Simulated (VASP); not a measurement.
## LiHPd: single point with vdW-DF-cx

LiHPd:

```xyz
3
Lattice="2.8160 0.0000 0.0000 0.0000 2.8160 0.0000 0.0000 0.0000 3.9557" Properties=species:S:1:pos:R:3 pbc="T T T"
Pd    0.0000    0.0000    0.0000
Li    1.4080    1.4080    1.9778
H     1.4080    1.4080    0.0000
```

The cell comes from a database or a generator and needn't be the stable form of this composition.

The cell isn't the ideal one: volume scaled by 1.04.

```json
{
 "Program": "VASP 6.6.1",
 "Task": "single point",
 "Functional": "vdW-DF-cx",
 "Potentials or basis": "VASP PAW PBE potentials, release 64 (Pd_sv_GW, Li_sv_GW, H_GW)",
 "Cutoff": "600 eV",
 "k mesh": "9 × 9 × 7",
 "Occupations": "fermi-dirac, width 0.05 eV",
 "Spin": "no spin polarisation"
}
```

The pressure is -4.4 GPa. The band gap on the k mesh is none (metal or under the smearing width).

Stress tensor (GPa, compression positive):
```
-5.58  0.00  0.00
 0.00 -5.58  0.00
 0.00  0.00 -2.14
```

Levels at points of the mesh, in eV from the Fermi level:
| k point | band 9 | band 10 | band 11 | band 12 | band 13 | band 14 |
| --- | --- | --- | --- | --- | --- | --- |
| (0.00, 0.00, 0.00) | -2.04 | -2.04 | -1.66 | 1.45 | 5.21 | 10.07 |

Run time: 50 s on 1 thread of Intel(R) Xeon(R) Platinum 8488C (Sapphire Rapids), with other jobs on the host, peak memory 0.35 GiB.

Caveat: the PAW data sets were made with another functional, which shifts forces and pressure a little.
